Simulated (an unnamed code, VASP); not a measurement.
**Fe2As: VASP beside the unnamed code**

Wanted: the spread between two codes on one cell, functional and k mesh. The cell is taken from a series of runs on this material, whose earlier steps may have relaxed or scaled it; both programs get it as it stands.

Calculated with the unnamed code; plane waves, with VASP 6.6.1 beside it; single point at PBEsol, single point at PBE and single point at LDA.

## Step 1: Starting point

Symmetry: P4/nmm, No. 129, tetragonal system. The conventional cell has a = 3.627 Å, b = 3.627 Å, c = 5.973 Å, α = 90.00°, β = 90.00°, γ = 90.00°. Nearest to Fe lie 4 As at 2.41 Å and 8 Fe at 2.56 to 2.68 Å. Fe has 5 As at 2.42 to 2.59 Å and 4 Fe at 2.68 Å nearest. Nearest to As lie 9 Fe at 2.41 to 2.59 Å. Farther neighbours are not listed.

As a file:

```cif
data_structure
_symmetry_space_group_name_H-M 'P 1'
_symmetry_Int_Tables_number 1
_cell_length_a 3.6270
_cell_length_b 3.6270
_cell_length_c 11.9460
_cell_angle_alpha 90.000
_cell_angle_beta 90.000
_cell_angle_gamma 90.000
_cell_volume 157.15
loop_
_atom_site_label
_atom_site_type_symbol
_atom_site_fract_x
_atom_site_fract_y
_atom_site_fract_z
_atom_site_occupancy
Fe1 Fe 0.00000 0.00000 0.00000 1
Fe2 Fe 0.00000 0.00000 0.50000 1
Fe3 Fe 0.50000 0.50000 0.00000 1
Fe4 Fe 0.50000 0.50000 0.50000 1
Fe5 Fe 0.00000 0.50000 0.16500 1
Fe6 Fe 0.00000 0.50000 0.66500 1
Fe7 Fe 0.50000 0.00000 0.33500 1
Fe8 Fe 0.50000 0.00000 0.83500 1
As9 As 0.00000 0.50000 0.36750 1
As10 As 0.00000 0.50000 0.86750 1
As11 As 0.50000 0.00000 0.13250 1
As12 As 0.50000 0.00000 0.63250 1
```

## Step 2: unnamed code: single point, PBEsol

The unnamed code runs on its default PAW (the set named soft_2) files.

A single point gives forces, pressure and levels at one fixed geometry, so differences don't come from the geometry; what else differs is listed under the comparison.

The input, input.yaml:

```yaml
crystal:
  lattice:
    - [3.627, 0.0, 0.0]
    - [0.0, 3.627, 0.0]
    - [0.0, 0.0, 11.946]
  atoms:
    - { symbol: Fe, position: [0.0, 0.0, 0.0], spin: 2.8 }
    - { symbol: Fe, position: [0.0, 0.0, 0.5], spin: -2.8 }
    - { symbol: Fe, position: [0.5, 0.5, 0.0], spin: 2.8 }
    - { symbol: Fe, position: [0.5, 0.5, 0.5], spin: -2.8 }
    - { symbol: Fe, position: [0.0, 0.5, 0.165], spin: -2.8 }
    - { symbol: Fe, position: [0.0, 0.5, 0.665], spin: 2.8 }
    - { symbol: Fe, position: [0.5, 0.0, 0.335], spin: 2.8 }
    - { symbol: Fe, position: [0.5, 0.0, 0.835], spin: -2.8 }
    - { symbol: As, position: [0.0, 0.5, 0.3675] }
    - { symbol: As, position: [0.0, 0.5, 0.8675] }
    - { symbol: As, position: [0.5, 0.0, 0.1325] }
    - { symbol: As, position: [0.5, 0.0, 0.6325] }
magnetization:
  spin_polarized: true
kpoints:
  mp_grid: { grid: [12, 12, 4] }
hamiltonian:
  xc: pbesol
scf:
  occupations: { method: fermi_dirac, width: 0.1 }
  lower_state_search: "off"
checkpoint:
  write: ground.run
  compress: false
  write_wavefunctions: false
  write_every: 100000
```

Launch:

```console
$ dft run input.yaml --threads 8 --pin off --max-ram 15360MiB --backend cpu --events-out ev --progress --plain --runs-dir out
```

Numbers of over 12 decimals in the logs are rounded to 6 here.

The program printed:

```text
Engine: dft, aarch64-unknown-linux-gnu
Pseudopotentials: kind: paw
Pseudopotential: Fe, paw, valence charge 16, recommended cutoff 420 eV (normal), Fe.paw
Pseudopotential: As, paw, valence charge 15, recommended cutoff 420 eV (normal), As.paw
Functional definition: PBEsol
  exchange = pbesol_x
  correlation = pbesol_c
Crystal: 12 atoms, lattice volume = 157.151 Å³
Basis set: ecut = 420 eV, 3063 PW (Γ)
Bands: 127, of which v1, the nominal top of the filled ones, is band 94 counted from 1 (93 counted from 0)
Symmetry: 16 space group operations
Space group: P4/nmm (ITA 129), of the structure as read, at distance tolerance 5.4e-5 Å
Magnetic group: BNS 129.420 (UNI 1080), of the structure as read, at distance tolerance 5.4e-5 Å
k-points: 84 of 576
Non-local potential: Fe, projectors of the file, l = 0: 3, l = 1: 2, l = 2: 3, l = 3: 1
Non-local potential: As, projectors of the file, l = 0: 2, l = 1: 2, l = 2: 3, l = 3: 1
PAW form: soft (Blöchl's): semilocal exchange-correlation on the pseudo side does not see the compensation charge
PAW frozen core: Fe, regenerated for the run's functional, and the local potential with it (the file was generated under x = pbe(κ = 0.804, μ = 0.219515), c = pbe(β = 0.066725))
PAW frozen core: As, regenerated for the run's functional, and the local potential with it (the file was generated under x = pbe(κ = 0.804, μ = 0.219515), c = pbe(β = 0.066725))
PAW one-centre angular grid: Fe, 590 points (default); XC on 64 Gauss nodes
PAW one-centre angular grid: As, 590 points (default); XC on 64 Gauss nodes
Initial density: superposition of atomic densities (chi_scale 0.1, normalization cell)
Starting moments: Σ|m| = 22.4 μB on 8 of 12 sites
Starting magnetic order: antiferromagnet; a translation exchanges its spin sublattices: spin-degenerate at every k-point
Initial wavefunctions: pseudopotential atomic-orbital guess
Functional: x = pbesol(κ = 0.804, μ = 0.123457), c = pbesol(β = 0.046)
SCF iter   1: F=—  HF=-54844.785916 eV  |F-HF|=—  |Δ(HF+E_count)|=         —  Δρ=9.17e-2 (↑9.17e-2 ↓9.17e-2)  dr2=4.99e1  dr2_m=7.15e0  M=0.000 μB ∫|m|=17.775 μB  β_m=0.30  ethr=3.10e-3  ⟨swp⟩=5.0  Hψ=34669  notcnv=0  defer=376
preconditioner: auto → Kerker (q_TF=auto, 2.811 Å⁻¹)  [metal: Δε(μ)=0.002 eV  Ē_g=8.716 eV  σ=0.100 eV  W_gap=0.01  n_scr=66 (ndim 8)  ℏωp=27.1 eV  f_vac=0.000  D(μ)=16.43/eV (n_scr^D=228)]
spin=Collinear: Kerker preconditioning applied to the charge; magnetization (m = ρ↑ − ρ↓) channel mixes plain (no charge-response kernel on spin).
SCF iter   2: F=—  HF=-54847.678386 eV  |F-HF|=—  |Δ(HF+E_count)|=    2.89e0  Δρ=1.48e-1 (↑1.48e-1 ↓1.48e-1)  dr2=1.10e2  dr2_m=7.62e0  M=0.000 μB ∫|m|=14.594 μB  β_m=0.30  ethr=3.10e-3  ⟨swp⟩=3.0  Hψ=21211  notcnv=0  defer=1176
SCF iter   3: F=—  HF=-54844.031984 eV  |F-HF|=—  |Δ(HF+E_count)|=    3.65e0  Δρ=5.35e-2 (↑5.35e-2 ↓5.35e-2)  dr2=1.79e1  dr2_m=2.55e0  M=0.000 μB ∫|m|=16.777 μB  β_m=0.30  ethr=3.10e-3  ⟨swp⟩=3.1  Hψ=15417  notcnv=0  defer=1179
SCF iter   4: F=—  HF=-54843.161666 eV  |F-HF|=—  |Δ(HF+E_count)|=   8.70e-1  Δρ=2.64e-2 (↑2.64e-2 ↓2.64e-2)  dr2=1.52e0  dr2_m=9.14e-1  M=0.000 μB ∫|m|=16.425 μB  β_m=0.30  ethr=3.10e-3  ⟨swp⟩=2.0  Hψ=13306  notcnv=0  defer=1165
SCF iter   5: F=—  HF=-54843.066489 eV  |F-HF|=—  |Δ(HF+E_count)|=   9.52e-2  Δρ=2.01e-2 (↑2.01e-2 ↓2.01e-2)  dr2=2.97e-1  dr2_m=5.04e-1  M=0.000 μB ∫|m|=16.135 μB  β_m=0.30  ethr=8.11e-4  ⟨swp⟩=2.1  Hψ=14279  notcnv=0  defer=1161
SCF iter   6: F=—  HF=-54843.106714 eV  |F-HF|=—  |Δ(HF+E_count)|=   4.02e-2  Δρ=2.12e-2 (↑2.12e-2 ↓2.12e-2)  dr2=4.84e-1  dr2_m=5.71e-1  M=0.000 μB ∫|m|=16.030 μB  β_m=0.30  ethr=1.58e-4  ⟨swp⟩=2.0  Hψ=12792  notcnv=0  defer=1152
SCF iter   7: F=—  HF=-54843.158557 eV  |F-HF|=—  |Δ(HF+E_count)|=   5.18e-2  Δρ=1.82e-2 (↑1.82e-2 ↓1.82e-2)  dr2=3.13e-2  dr2_m=4.70e-1  M=0.000 μB ∫|m|=15.694 μB  β_m=0.30  ethr=1.58e-4  ⟨swp⟩=2.0  Hψ=10774  notcnv=0  defer=1143
SCF iter   8: F=—  HF=-54843.212153 eV  |F-HF|=—  |Δ(HF+E_count)|=   5.36e-2  Δρ=1.81e-2 (↑1.81e-2 ↓1.81e-2)  dr2=9.41e-2  dr2_m=4.54e-1  M=0.000 μB ∫|m|=15.464 μB  β_m=0.30  ethr=1.66e-5  ⟨swp⟩=2.1  Hψ=12662  notcnv=0  defer=1143
SCF iter   9: F=—  HF=-54843.258947 eV  |F-HF|=—  |Δ(HF+E_count)|=   4.68e-2  Δρ=1.62e-2 (↑1.62e-2 ↓1.62e-2)  dr2=8.11e-2  dr2_m=3.64e-1  M=0.000 μB ∫|m|=15.143 μB  β_m=0.30  ethr=1.66e-5  ⟨swp⟩=2.0  Hψ=12060  notcnv=0  defer=1143
SCF iter  10: F=—  HF=-54843.296515 eV  |F-HF|=—  |Δ(HF+E_count)|=   3.76e-2  Δρ=1.62e-2 (↑1.62e-2 ↓1.62e-2)  dr2=8.69e-3  dr2_m=3.76e-1  M=0.000 μB ∫|m|=14.949 μB  β_m=0.30  ethr=1.66e-5  ⟨swp⟩=1.7  Hψ=11710  notcnv=0  defer=1143
SCF iter  11: F=—  HF=-54843.337443 eV  |F-HF|=—  |Δ(HF+E_count)|=   4.09e-2  Δρ=1.44e-2 (↑1.44e-2 ↓1.44e-2)  dr2=1.21e-1  dr2_m=2.82e-1  M=0.000 μB ∫|m|=14.688 μB  β_m=0.30  ethr=4.62e-6  ⟨swp⟩=2.1  Hψ=16531  notcnv=0  defer=1145
[...]
SCF iter  59: F=—  HF=-54843.672851 eV  |F-HF|=—  |Δ(HF+E_count)|=   5.81e-2  Δρ=8.40e-3 (↑8.40e-3 ↓8.40e-3)  dr2=1.53e-1  dr2_m=7.17e-2  M=0.000 μB ∫|m|=11.240 μB  ethr=5.32e-7  ⟨swp⟩=1.7  Hψ=32709  notcnv=0
Mixer restart at iter 59: flushing history
iteration 59: the SCF's residuals had fallen too slowly under its mixing. It goes on by minimising its free energy, and can end on another state than longer mixing would; under `scf.algorithm: density_mixing` no SCF does so, but by `scf.convergence.dm_fallback`
SCF iter  60: F=—  HF=-54843.705295 eV  |F-HF|=—  |Δ(HF+E_count)|=   3.24e-2  Δρ=8.81e-3 (↑8.81e-3 ↓8.81e-3)  dr2=1.75e-2  dr2_m=1.09e-1  M=0.000 μB ∫|m|=10.918 μB  ethr=5.32e-7  ⟨swp⟩=7.2  Hψ=86041  notcnv=0
SCF iter  61: F=—  HF=-54844.202442 eV  |F-HF|=—  |Δ(HF+E_count)|=   4.97e-1  Δρ=4.86e-3 (↑4.86e-3 ↓4.86e-3)  dr2=8.34e-3  dr2_m=3.28e-2  M=0.000 μB ∫|m|=14.771 μB  ethr=5.32e-7  ⟨swp⟩=6.1  Hψ=75380  notcnv=0
SCF iter  62: F=—  HF=-54844.215402 eV  |F-HF|=—  |Δ(HF+E_count)|=   1.30e-2  Δρ=2.74e-3 (↑2.74e-3 ↓2.74e-3)  dr2=4.44e-2  dr2_m=2.22e-3  M=0.000 μB ∫|m|=15.211 μB  ethr=5.32e-7  ⟨swp⟩=5.1  Hψ=59642  notcnv=0
SCF iter  63: F=—  HF=-54844.213938 eV  |F-HF|=—  |Δ(HF+E_count)|=   1.46e-3  Δρ=3.19e-4 (↑3.19e-4 ↓3.19e-4)  dr2=1.56e-4  dr2_m=1.23e-4  M=0.000 μB ∫|m|=15.238 μB  ethr=5.32e-7  ⟨swp⟩=4.1  Hψ=56075  notcnv=0
SCF iter  64: F=—  HF=-54844.213931 eV  |F-HF|=—  |Δ(HF+E_count)|=   7.09e-6  Δρ=2.24e-5 (↑2.24e-5 ↓2.24e-5)  dr2=2.19e-6  dr2_m=1.36e-7  M=0.000 μB ∫|m|=15.262 μB  ethr=8.29e-8  ⟨swp⟩=3.5  Hψ=33675  notcnv=0
SCF iter  65: F=-54844.213930 eV  HF=-54844.213930 eV  |F-HF|=2.86e-8  |Δ(HF+E_count)|=   2.78e-7  Δρ=4.17e-6 (↑4.17e-6 ↓4.17e-6)  dr2=2.29e-8  dr2_m=2.06e-8  M=0.000 μB ∫|m|=15.263 μB  ethr=5.32e-11  ⟨swp⟩=3.5  Hψ=32326  notcnv=0
SCF iter  66: F=-54844.213930 eV  HF=-54844.213930 eV  |F-HF|=2.90e-8  |Δ(HF+E_count)|=  2.18e-11  Δρ=4.17e-6 (↑4.17e-6 ↓4.17e-6)  dr2=2.30e-8  dr2_m=2.05e-8  M=0.000 μB ∫|m|=15.263 μB  ethr=1.22e-11  ⟨swp⟩=1.8  Hψ=33541  notcnv=0
SCF 1 converged in 66 iterations: F = -54844.213930 eV  dr2 = 2.30e-8
  greatest PAW one-centre occupation: 1.003 electrons in one spin orbital (limit 2), on the Fe atom at site 7 (counted from 0), in its partial waves of l = 1
SCF converged after 66 iterations
Magnetization: 0.0000 μB (94.0000 up, 94.0000 down)
Absolute magnetization: 15.2709 μB (∫|ρ↑−ρ↓|, with the PAW one-centre terms)
Spin contamination: 6.3827 ħ² per cell (⟨S²⟩ above its minimum at these occupations)
Per-site moments (μB) at R_I (Å): [(-1.322339, 0.992933), (1.322339, 0.992933), (-1.322339, 0.992933), (1.322339, 0.992933), (-2.243442, 0.9978643125), (2.243442, 0.997864), (2.243442, 0.997864), (-2.243442, 0.997864), (-0.027625, 0.992933), (0.027625, 0.992933), (0.027625, 0.992933), (-0.027625, 0.992933)]
Free energy (F): -54844.213930 eV
Harris-Foulkes:  -54844.213930 eV  (|F-HF|=2.90e-8)
Internal energy: -54843.790587 eV  (E = F + TS)
E sigma→0 (E₀):  -54844.002259 eV
Entropy (-TS):   -0.423343 eV (-35.279 meV/atom)
Fermi energy:    17.193448 eV
--- Per-component energies (eV) ---
  E_band       = -2452.073732
  E_kinetic    = 3235.224118
  E_local      = -23781.506275  (includes V_loc(G=0)·N_el)
  E_nonlocal   = -892.625354
  E_hartree    = 11000.568359
  E_xc         = -1252.706638
  E_vxc        = -1530.368066  (∫ρ·V_xc dr)
  E_paw        = -17868.920586  (= ΣΔE_a)
  E_vpaw       = -1483.953583  (= ΣTr[D̂ρ^β])
  E_aug_tail   = 0.006958  (compensation charges beyond the density's cutoff)
  E_ewald      = -25289.130495
  E_core_change = 5.299328  (= ΣΔE_core)
  E_smearing   = -0.423343  (= −TS)
  E_closure    = -0.000000  (closes the sum)
  Σ components = -54844.213930   (vs F -54844.213930, Δ=0.00e0)
--- Band table (eV; the first three rows and the last of 168) ---
  k-point 0 ↑: bands = [... 90 lower, 16.8555, 16.9826, 16.9826, 17.0367, 17.1115, 17.1115, 17.4978, 18.0219, ... 29 higher]
  k-point 1 ↑: bands = [... 90 lower, 16.7397, 16.7397, 16.8561, 17.0363, 17.4210, 17.4210, 17.4978, 18.0217, ... 29 higher]
  k-point 2 ↑: bands = [... 90 lower, 16.5925, 16.5925, 16.8566, 17.0359, 17.4978, 17.7892, 17.7892, 17.8752, ... 29 higher]
  k-point 83 ↓: bands = [... 90 lower, 16.6333, 16.6333, 17.0399, 17.0399, 17.1933, 17.1933, 17.5185, 17.5185, ... 29 higher]
```

Elapsed: 8.1 min, on 8 threads of Arm Neoverse N1, shared host; peak memory 5.8 GiB.

(Continued in part 2 of 3.)

[Lines on the potential files, build, host, timing and source positions are cut from VASP's logs without a mark.]

[Logs are printed without paths, hosts, clocks, repeated set-up lines and the standing remarks that a program may print on its own settings, such as how far it seeks lower states.]

[Hosts, paths, dates, database ids (printed as entryN), source tags and the programs' standing remarks are cut or masked in the printed files.]
